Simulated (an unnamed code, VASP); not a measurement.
## LaCo2P2 in two plane-wave programs

Wanted: the spread between two codes on one cell, functional and k mesh. The cell is taken from a series of VASP runs on this material, whose earlier steps may have relaxed, scaled or displaced it; both programs get it as it stands. Other levels of theory on this material are compared in a session of their own.

Main program and level: unnamed code; plane waves, with VASP 6.6.1 beside it; single point at r2SCAN and single point at PBEsol, DFT+U.

### Step 1. The structure

Symmetry: I4/mmm, No. 139, tetragonal system. Conventional cell: a = 3.800 Å, b = 3.800 Å, c = 11.014 Å, α = 90.00°, β = 90.00°, γ = 90.00°. Nearest to La lie 8 P at 3.15 Å and 8 Co at 3.35 Å. Nearest to Co lie 4 P at 2.20 Å and 4 Co at 2.69 Å and 4 La at 3.35 Å. Nearest to P lie 4 Co at 2.20 Å and 4 La at 3.15 Å. Farther neighbours are not listed.

### Step 2. VASP: single point, r2SCAN

With cell and atoms fixed, the geometry can't cause a difference; cores, projectors, grids and the points listed under the comparison can.

Lines of VASP's logs that name or quote its potential files are left out.

Input file INCAR:

```
SYSTEM = LaCo2P2
PREC = Accurate
ENCUT = 400
EDIFF = 1E-07
NELM = 200
ISMEAR = 1
SIGMA = 0.15
LREAL = .FALSE.
ALGO = Normal
METAGGA = R2SCAN
LASPH = .TRUE.
NBANDS = 31
ISPIN = 2
MAGMOM = 0 2.4 2.4 0 0
LMAXMIX = 6
AMIX = 0.2
BMIX = 1E-04
AMIX_MAG = 0.8
BMIX_MAG = 1E-04
LORBIT = 11
LWAVE = .FALSE.
LCHARG = .FALSE.
KPAR = 8
```

Input file POSCAR:

```
LaCo2P2
1.0
   -1.9001893235      1.9001893235      5.5070500327
    1.9001893235     -1.9001893235      5.5070500327
    1.9001893235      1.9001893235     -5.5070500327
La Co P
1 2 2
Direct
    0.0000000000      0.0000000000      0.0000000000
    0.2500000000      0.7500000000      0.5000000000
    0.7500000000      0.2500000000      0.5000000000
    0.6496509100      0.6496509100      0.0000000000
    0.3503490900      0.3503490900      0.0000000000
```

Input file KPOINTS:

```
Automatic mesh
0
Gamma
12 12 12
0 0 0
```

PAW data sets: La, Co and P (PBE family, release 64).

The run is started by

```sh
$ mpirun -np 8 vasp_std
```

Numbers of over 12 decimals in the logs are rounded to 6 here.

What it wrote:

```text
[banner, memory and clock lines left out]
running    8 mpi-ranks, on    1 nodes
 distrk:  each k-point on    1 cores,    8 groups
 distr:  one band on    1 cores,    1 groups

 POSCAR found type information on POSCAR LaCoP
 POSCAR found :  3 types and       5 ions
|                                                                             |
|           W    W    AA    RRRRR   N    N  II  N    N   GGGG   !!!           |
|           W    W   A  A   R    R  NN   N  II  NN   N  G    G  !!!           |
|           W    W  A    A  R    R  N N  N  II  N N  N  G       !!!           |
|           W WW W  AAAAAA  RRRRR   N  N N  II  N  N N  G  GGG   !            |
|           WW  WW  A    A  R   R   N   NN  II  N   NN  G    G                |
|           W    W  A    A  R    R  N    N  II  N    N   GGGG   !!!           |
|                                                                             |
|     For optimal performance we recommend to set                             |
|       NCORE = 2 up to number-of-cores-per-socket                            |
|     NCORE specifies how many cores store one orbital (NPAR=cpu/NCORE).      |
|     This setting can greatly improve the performance of VASP for DFT.       |
|     The default, NCORE=1 might be grossly inefficient on modern             |
|     multi-core architectures or massively parallel machines. Do your        |
|     Unfortunately you need to use the default for GW and RPA                |
|     calculations (for HF NCORE is supported but not extensively tested      |
|     yet).                                                                   |
|                                                                             |

|                                                                             |
|               ----> ADVICE to this user running VASP <----                  |
|                                                                             |
|     You enforced a specific xc type in the INCAR file but a different       |
|     [... a line on the potential file left out ...]
|     I HOPE YOU KNOW WHAT YOU ARE DOING!                                     |
|                                                                             |

 LDA part: xc-table for (None), standard interpolation
 POSCAR, INCAR and KPOINTS ok, starting setup
 FFT: planning ... GRIDC
 FFT: planning ... GRID_SOFT
 FFT: planning ... GRID
 WAVECAR not read
 entering main loop
       N       E                     dE             d eps       ncg     rms          rms(c)
DAV:   1     0.223700152094E+03    0.22370E+03   -0.12945E+04 21428   0.145E+03
DAV:   2    -0.509534433538E+02   -0.27465E+03   -0.24946E+03 20929   0.286E+02
DAV:   3    -0.885244621018E+02   -0.37571E+02   -0.35004E+02 24814   0.121E+02
DAV:   4    -0.916718055641E+02   -0.31473E+01   -0.30900E+01 36526   0.343E+01
DAV:   5    -0.917870067726E+02   -0.11520E+00   -0.11488E+00 30925   0.601E+00    0.280E+01
DAV:   6    -0.874695717528E+02    0.43174E+01   -0.11276E+02 34318   0.118E+02    0.323E+01
DAV:   7    -0.792847811514E+02    0.81848E+01   -0.25197E+01 31334   0.628E+01    0.127E+01
DAV:   8    -0.792557239936E+02    0.29057E-01   -0.10902E+01 37203   0.241E+01    0.825E+00
DAV:   9    -0.794090334972E+02   -0.15331E+00   -0.19609E+00 34519   0.899E+00    0.394E+00
DAV:  10    -0.792594157040E+02    0.14962E+00   -0.58970E-01 36504   0.819E+00    0.178E+00
DAV:  11    -0.792755286065E+02   -0.16113E-01   -0.70639E-02 29401   0.156E+00    0.913E-01
DAV:  12    -0.792820971249E+02   -0.65685E-02   -0.21822E-02 37439   0.101E+00    0.413E-01
DAV:  13    -0.792834093707E+02   -0.13122E-02   -0.28516E-03 31721   0.364E-01    0.266E-01
DAV:  14    -0.792841867754E+02   -0.77740E-03   -0.13578E-03 36554   0.284E-01    0.145E-01
DAV:  15    -0.792845627980E+02   -0.37602E-03   -0.75233E-04 33129   0.171E-01    0.947E-02
DAV:  16    -0.792847460155E+02   -0.18322E-03   -0.40644E-04 35717   0.117E-01    0.452E-02
DAV:  17    -0.792847513934E+02   -0.53779E-05   -0.59305E-05 36504   0.687E-02    0.205E-02
DAV:  18    -0.792847549848E+02   -0.35914E-05   -0.37400E-05 31810   0.493E-02    0.971E-03
DAV:  19    -0.792847554495E+02   -0.46471E-06   -0.50054E-06 35685   0.164E-02    0.484E-03
DAV:  20    -0.792847552751E+02    0.17443E-06   -0.87939E-07 32048   0.661E-03    0.266E-03
DAV:  21    -0.792847551103E+02    0.16476E-06   -0.22985E-07 20516   0.442E-03    0.206E-03
DAV:  22    -0.792847548978E+02    0.21254E-06   -0.11243E-07 16984   0.315E-03    0.829E-04
DAV:  23    -0.792847547971E+02    0.10074E-06   -0.48743E-08 14011   0.216E-03    0.353E-04
DAV:  24    -0.792847548164E+02   -0.19325E-07   -0.21459E-08 12990   0.170E-03
   1 F= -.79284755E+02 E0= -.79285122E+02  d E =0.110229E-02  mag=     1.3103
```

Parts of OUTCAR (step 2):

```text
ion  position               nearest neighbor table
   1  0.000  0.000  0.000-   4 3.15   4 3.15   5 3.15   4 3.15   5 3.15   5 3.15   4 3.15   5 3.15
                             2 3.35   3 3.35   3 3.35   2 3.35   3 3.35   2 3.35   2 3.35   3 3.35
   2  0.250  0.750  0.500-   5 2.20   4 2.20   5 2.20   4 2.20   3 2.69   3 2.69   3 2.69   3 2.69
                             1 3.35   1 3.35   1 3.35   1 3.35
   3  0.750  0.250  0.500-   5 2.20   4 2.20   5 2.20   4 2.20   2 2.69   2 2.69   2 2.69   2 2.69
                             1 3.35   1 3.35   1 3.35   1 3.35
   4  0.650  0.650  0.000-   2 2.20   3 2.20   2 2.20   3 2.20   1 3.15   1 3.15   1 3.15   1 3.15

  LATTYP: Found a body centered tetragonal cell.
 ALAT       =     3.8003786470
 C/A-ratio  =     2.8981586017

 Subroutine GETGRP returns: Found 16 space group operations
 (whereof 16 operations were pure point group operations)

The static configuration has the point symmetry D_4h.

 Found    163 irreducible k-points:

   k-points           NKPTS =    163   k-points in BZ     NKDIM =    163   number of bands    NBANDS=     31

   dimension x,y,z NGX =    40 NGY =   40 NGZ =   40
   dimension x,y,z NGXF=    80 NGYF=   80 NGZF=   80

   ENCUT  =  400.0 eV  29.40 Ry    5.42 a.u.   9.99  9.99  9.99*2*pi/ulx,y,z

   NELECT =      39.0000    total number of electrons

 k-points in reciprocal lattice and weights: Automatic mesh
   0.00000000  0.00000000  0.00000000       0.001
   0.08333333  0.00000000 -0.00000000       0.005
   0.16666667  0.00000000  0.00000000       0.005
   0.25000000  0.00000000 -0.00000000       0.005
   0.33333333 -0.00000000  0.00000000       0.005
   0.41666667  0.00000000 -0.00000000       0.005
   0.50000000  0.00000000 -0.00000000       0.002
   0.08333333  0.08333333 -0.00000000       0.005
   0.16666667  0.08333333 -0.00000000       0.009
[...]
-0.41666667 -0.41666667  0.41666667       0.001
   0.50000000  0.50000000  0.50000000       0.001

 average (electrostatic) potential at core
       1 -99.5644       2 -83.2034       3 -83.2034       4 -81.5874       5 -81.5874

 E-fermi :  10.0932

 spin component 1
 k-point     1 :       0.0000    0.0000    0.0000
  band No.  band energies     occupation
    ...
     16       8.7066      1.00000
     17       8.8993      1.00000
     18       8.9175      1.00000
     19       8.9176      1.00000
     20       9.4775      1.00000
     21      11.7088     -0.00000
     22      11.7088     -0.00000
     23      12.2838     -0.00000
     24      12.4916     -0.00000
     25      12.8303     -0.00000
    ...

 k-point     2 :       0.0833    0.0000   -0.0000
  band No.  band energies     occupation
    ...
     16       8.6672      1.00000
     17       8.7037      1.00000
     18       8.8529      1.00000
     19       9.1303      1.00000
     20       9.5293      1.00000
     21      11.5865     -0.00000
     22      11.6267     -0.00000
     23      12.3608     -0.00000
     24      12.4969     -0.00000
     25      12.8247     -0.00000
    ...

 k-point     3 :       0.1667    0.0000    0.0000
  band No.  band energies     occupation
    ...
     16       8.4878      1.00000
     17       8.5464      1.00000
     18       8.7045      1.00000
     19       9.3977      1.00000
     20       9.5902      1.00001
     21      11.2881     -0.00000
     22      11.5769     -0.00000
     23      12.4820     -0.00000
     24      12.4936     -0.00000
     25      12.8092     -0.00000
    ...

 k-point     4 :       0.2500    0.0000   -0.0000
  band No.  band energies     occupation
    ...
     16       8.2584      1.00000
     17       8.3631      1.00000
     18       8.5878      1.00000
     19       9.5549      1.00000
     20       9.7119      1.00096
     21      10.9734     -0.00000
     22      11.8170     -0.00000
     23      12.2061     -0.00000
     24      12.5641     -0.00000
     25      12.7915     -0.00000
    ...

 k-point     5 :       0.3333   -0.0000    0.0000
  band No.  band energies     occupation
    ...
     16       8.1017      1.00000
     17       8.2162      1.00000
     18       8.5222      1.00000
     19       9.6007      1.00002
     20       9.9833      0.97087
     21      10.8250     -0.00000
     22      11.6796     -0.00000
     23      12.2039     -0.00000
     24      12.6229     -0.00000
     25      12.7875     -0.00000
    ...

 k-point     6 :       0.4167    0.0000   -0.0000
  band No.  band energies     occupation
    ...
     16       7.8990      1.00000
     17       8.1531      1.00000
     18       8.4098      1.00000
     19       9.9029      1.03518
     20      10.0567      0.69954
     21      10.9662     -0.00000
     22      11.0699     -0.00000
     23      12.4647     -0.00000
     24      12.6728     -0.00000
     25      12.8190     -0.00000
    ...

  Total        0.0697908      0.0697908     -0.1713735      0.0000000      0.0000000     -0.0000000
  in kB        1.4058403      1.4058403     -3.4520851      0.0000000      0.0000000     -0.0000000
  external PRESSURE =      -0.2134681 kB  Pullay stress =       0.0000000 kB

  energy-cutoff  :      400.00
  volume of cell :       79.54
      direct lattice vectors                 reciprocal lattice vectors
    -1.900189324  1.900189324  5.507050033     0.000000000  0.263131675  0.090792711
     1.900189324 -1.900189324  5.507050033     0.263131675  0.000000000  0.090792711
     1.900189324  1.900189324 -5.507050033     0.263131675  0.263131675  0.000000000

 POSITION                                       TOTAL-FORCE (eV/Angst)
 -----------------------------------------------------------------------------------
      0.00000      0.00000      0.00000        -0.000000      0.000000     -0.000000
      1.90019      0.00000      2.75353        -0.000000     -0.000000     -0.000000
      0.00000      1.90019      2.75353         0.000000      0.000000     -0.000000
      0.00000      0.00000      7.15532        -0.000000     -0.000000     -0.010901
      0.00000      0.00000      3.85878         0.000000      0.000000      0.010901
 -----------------------------------------------------------------------------------
    total drift:                               -0.000000     -0.000000     -0.000000

  FREE ENERGIE OF THE ION-ELECTRON SYSTEM (eV)
  ---------------------------------------------------
  free  energy   TOTEN  =       -79.2847548164 eV

  energy  without entropy=      -79.2858571095  energy(sigma->0) =      -79.28512225

 total charge
# of ion       s       p       d       f       tot
--------------------------------------------------
    1        1.982   5.681   0.717   0.150   8.530
    2        0.479   0.639   7.500   0.000   8.618
    3        0.479   0.639   7.500   0.000   8.618
    4        1.015   1.502   0.000   0.000   2.516
    5        1.015   1.502   0.000   0.000   2.516
--------------------------------------------------
tot          4.970   9.962  15.717   0.150  30.799

 magnetization (x)
# of ion       s       p       d       f       tot
--------------------------------------------------
    1       -0.001  -0.000   0.001  -0.004  -0.005
    2        0.010  -0.007   0.674   0.000   0.677
    3        0.010  -0.007   0.674   0.000   0.677
    4        0.005   0.013   0.000   0.000   0.018
    5        0.005   0.013   0.000   0.000   0.018
--------------------------------------------------
tot          0.030   0.012   1.348  -0.004   1.386

[... 6 further parts left out ...]
```

The run ends at a pressure of -0.02 GPa, with forces up to 0.011 eV/Å.

(Continued in part 2 of 2.)

[Lines on the potential files, build, host, timing and source positions are cut from VASP's logs without a mark.]

[Logs are printed without paths, hosts, clocks, repeated set-up lines and the standing remarks that a program may print on its own settings, such as how far it seeks lower states.]

[Hosts, paths, dates, database ids (printed as entryN), source tags and the programs' standing remarks are cut or masked in the printed files.]
